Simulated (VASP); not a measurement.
# ZnSe (Stilleite) (F-43m) in VASP: notebook, part 2 of 3

VASP 6.6.1.

## Step 3: Relaxation of cell and atoms, BLYP+D3(BJ)

This run uses another cell than the first one, of 22.76 Å³/atom, 1.005 times its volume.

INCAR reads:

```
SYSTEM = ZnSe
AGGAC = 1.0 ; AGGAX = 1.0
ALDAC = 0.0 ; ALDAX = 1.0
ALGO = Normal ; EDIFF = 1E-6
EDIFFG = -0.02 ; ENCUT = 600
GGA = B5 ; IBRION = 2
ISIF = 3 ; ISMEAR = -1
IVDW = 12 ; LASPH = .True.
LCHARG = .False. ; LREAL = .False.
LWAVE = .False. ; NELM = 60
NSW = 80 ; PREC = Accurate
SIGMA = 0.05 ; VDW_A1 = 0.4298
VDW_A2 = 4.2359 ; VDW_S6 = 1.0
VDW_S8 = 2.6996
```

KPOINTS reads:

```
k-points
0
Gamma
  8 8 8
  0 0 0
```

POSCAR reads:

```
ZnSe
1.0
    0.0000000000      2.8338000000      2.8338000000
    2.8338000000      0.0000000000      2.8338000000
    2.8338000000      2.8338000000      0.0000000000
Se Zn
1 1
Direct
    0.7500000000      0.7500000000      0.7500000000
    0.0000000000      0.0000000000      0.0000000000
```

Potentials or basis: VASP PAW PBE potentials, release 64 (Se, Zn).

The run is started by

```
> cat potpaw_PBE.64/Se/POTCAR potpaw_PBE.64/Zn/POTCAR > POTCAR
> mpirun -np 1 vasp_std > vasp.out
```

OUTCAR:

```text
SYSTEM = ZnSe
   EDIFF = 1E-6
   EDIFFG = -0.02
   ENCUT = 600
   GGA = B5
   IBRION = 2
   ISIF = 3
   ISMEAR = -1
   IVDW = 12
   LASPH = .True.
   LREAL = .False.
   NELM = 60
   NSW = 80
   PREC = Accurate
 IVDW          = 12

 ion  position               nearest neighbor table
   1  0.750  0.750  0.750-   2 2.45   2 2.45   2 2.45   2 2.45
   2  0.000  0.000  0.000-   1 2.45   1 2.45   1 2.45   1 2.45

  LATTYP: Found a face centered cubic cell.
 ALAT       =     5.6676000000

  Lattice vectors:

 A1 = (   0.0000000000,   2.8338000000,   2.8338000000)
 A2 = (   2.8338000000,   0.0000000000,   2.8338000000)
 A3 = (   2.8338000000,   2.8338000000,   0.0000000000)

Analysis of symmetry for initial positions (statically):
=====================================================================
 Subroutine PRICEL returns:
 Original cell was already a primitive cell.

 Routine SETGRP: Setting up the symmetry group for a
 face centered cubic supercell.

 Subroutine GETGRP returns: Found 24 space group operations
 (whereof 24 operations were pure point group operations)
 out of a pool of 48 trial point group operations.

The static configuration has the point symmetry T_d .

Analysis of symmetry for dynamics (positions and initial velocities):
=====================================================================
 Subroutine PRICEL returns:
 Original cell was already a primitive cell.

 Routine SETGRP: Setting up the symmetry group for a
 face centered cubic supercell.

 Subroutine GETGRP returns: Found 24 space group operations
 (whereof 24 operations were pure point group operations)
 out of a pool of 48 trial point group operations.

The dynamic configuration has the point symmetry T_d .

 Subroutine INISYM returns: Found 24 space group operations
 (whereof 24 operations are pure point group operations),
 and found     1 'primitive' translations

----------------------------------------------------------------------------------------

                                     Primitive cell
[... 122 lines left out ...]
 conjugate gradient relaxation of ions
 non-spin polarized calculation
  energy-cutoff  :      600.00
  volume of cell :       45.51
 maximum number of plane-waves:      1540
   NGX = 17   NGY = 17   NGZ = 17

 number of electron      17.9999991 magnetization

 Free energy of the ion-electron system (eV)
  ---------------------------------------------------
  ext. energy  EPLUGINS =         0.00000000
  ---------------------------------------------------
  free energy    TOTEN  =        -4.93016491 eV

  energy without entropy =       -4.93016488  energy(sigma->0) =       -4.93016490

 E-fermi :   2.6733     XC(G=0):  -8.7960

 val. band max:        2.0012747689   @ k =   0.0000   0.0000   0.0000
 cond. band min:       3.2758241463   @ k =   0.0000   0.0000   0.0000
 fundamental gap:      1.2745493773
 Fermi energy:         2.6732898628

 k-point     1 :       0.0000    0.0000    0.0000
  band No.  band energies     occupation
      1     -11.2567      2.00000
      2      -4.6577      2.00000
      3      -4.6577      2.00000
      4      -4.6577      2.00000
      5      -4.2998      2.00000
      6      -4.2998      2.00000
      7       2.0013      2.00000
      8       2.0013      2.00000
      9       2.0013      2.00000
     10       3.2758      0.00001
     11       7.8487      0.00000
     12       7.8487      0.00000
     13       7.8487      0.00000
[... 354 lines left out ...]
  band No.  band energies     occupation
      1     -10.3544      2.00000
      2      -4.5535      2.00000
      3      -4.5200      2.00000
      4      -4.3290      2.00000
      5      -4.2926      2.00000
      6      -4.0905      2.00000
      7      -2.8648      2.00000
      8      -0.3769      2.00000
      9       0.5594      2.00000
     10       6.2136      0.00000
     11       7.6824      0.00000
     12       9.4486      0.00000
     13      10.7676      0.00000

 [... further k-points ...]

------------------------ aborting loop because EDIFF is reached ----------------------------------------

 Edisp (eV)   -1.43238

 E8    (eV) :    -1.0313

  FORCE on cell =-STRESS in cart. coord.  units (eV):
  Direction    XX          YY          ZZ          XY          YZ          ZX
  --------------------------------------------------------------------------------------
  -------------------------------------------------------------------------------------
  Total      -0.02376    -0.02376    -0.02376     0.00000     0.00000     0.00000
  in kB      -0.83652    -0.83652    -0.83652     0.00000     0.00000     0.00000
  external pressure =       -0.84 kB  Pullay stress =        0.00 kB

 VOLUME and BASIS-vectors are now :
 -----------------------------------------------------------------------------
  energy-cutoff  :      600.00
  volume of cell :       45.51
      direct lattice vectors                 reciprocal lattice vectors
     0.000000000  2.833800000  2.833800000    -0.176441527  0.176441527  0.176441527
     2.833800000  0.000000000  2.833800000     0.176441527 -0.176441527  0.176441527
     2.833800000  2.833800000  0.000000000     0.176441527  0.176441527 -0.176441527

 POSITION                                       TOTAL-FORCE (eV/Angst)
 -----------------------------------------------------------------------------------
      4.25070      4.25070      4.25070         0.000000      0.000000      0.000000
      0.00000      0.00000      0.00000        -0.000000     -0.000000     -0.000000
 -----------------------------------------------------------------------------------
    total drift:                               -0.000001     -0.000001     -0.000001

  FREE ENERGIE OF THE ION-ELECTRON SYSTEM (eV)
  ---------------------------------------------------
  free  energy   TOTEN  =        -6.3625447422 eV

  energy  without entropy=       -6.3625447099  energy(sigma->0) =       -6.36254473

 reached required accuracy - stopping structural energy minimisation
```

CONTCAR:

```text
ZnSe
   1.00000000000000
     0.0000000000000000    2.8338000000000001    2.8338000000000001
     2.8338000000000001    0.0000000000000000    2.8338000000000001
     2.8338000000000001    2.8338000000000001    0.0000000000000000
  Se              Zn
     1     1
Direct
     0.7500000000000000    0.7500000000000000    0.7500000000000000
     0.0000000000000000    0.0000000000000000    0.0000000000000000

  0.00000000E+00  0.00000000E+00  0.00000000E+00
  0.00000000E+00  0.00000000E+00  0.00000000E+00
```

Run time: 12 s. Hardware: 1 thread of Intel Xeon 6975P-C (Granite Rapids), shared host; peak memory 0.19 GiB.

What came out:

* Free energy: -6.3625 eV
* Pressure after relaxing: -0.1 GPa
* Band gap on the k mesh: 1.27 eV, direct
* Dispersion energy per atom: -0.716 eV

Final structure:
```
Se Zn
1.0
     0.00000    2.83380    2.83380
     2.83380    0.00000    2.83380
     2.83380    2.83380    0.00000
Se Zn
1 1
Direct
  0.75000 0.75000 0.75000
  0.00000 0.00000 0.00000
```

Caveat: the relaxation stopped at its first step, so nothing moved; the PAW data sets were made with another functional, which shifts forces and pressure a little.

## Step 4: Single point, PBE

This run uses another cell than the first one, of 22.76 Å³/atom, 1.005 times its volume.

INCAR reads:

```
SYSTEM = ZnSe
PREC = Accurate
ENCUT = 520
EDIFF = 1E-7
ISMEAR = 0
SIGMA = 0.023
LREAL = .FALSE.
LASPH = .TRUE.
NELM = 80
ALGO = Normal
ISIF = 2
LWAVE = .FALSE.
LCHARG = .TRUE.
GGA = PE
LELF = .TRUE.
LVHAR = .TRUE.
NBANDS = 16
```

KPOINTS reads:

```
Automatic mesh
0
G
  8 8 8
  0 0 0
```

POSCAR is that of step 3.

The run is started by

```
> cat potpaw_PBE.64/Se/POTCAR potpaw_PBE.64/Zn/POTCAR > POTCAR
> mpirun -np 1 vasp_std > vasp.out
```

It took 26 s on 1 thread of AMD EPYC 7R43 (Zen 3), shared host; peak memory 0.13 GiB.

Results (log left out):

* Free energy: -6.0201 eV
* Pressure: 2.3 GPa
* Band gap on the k mesh: 1.29 eV, direct

Levels at points of the mesh, in eV from the valence-band top:
| k point | band 6 | band 7 | band 8 | band 9 | band 10 | band 11 | band 12 | band 13 |
| --- | --- | --- | --- | --- | --- | --- | --- | --- |
| (0.00, 0.00, 0.00) | -6.18 | 0.00 | 0.00 | 0.00 | 1.29 | 5.80 | 5.80 | 5.80 |
| (0.50, 0.00, 0.00) | -6.02 | -5.23 | -0.87 | -0.87 | 2.54 | 6.38 | 6.38 | 8.58 |
| (0.50, 0.50, 0.00) | -6.00 | -4.75 | -2.19 | -2.19 | 2.98 | 3.46 | 10.74 | 11.25 |

[end of part 2 of 3]
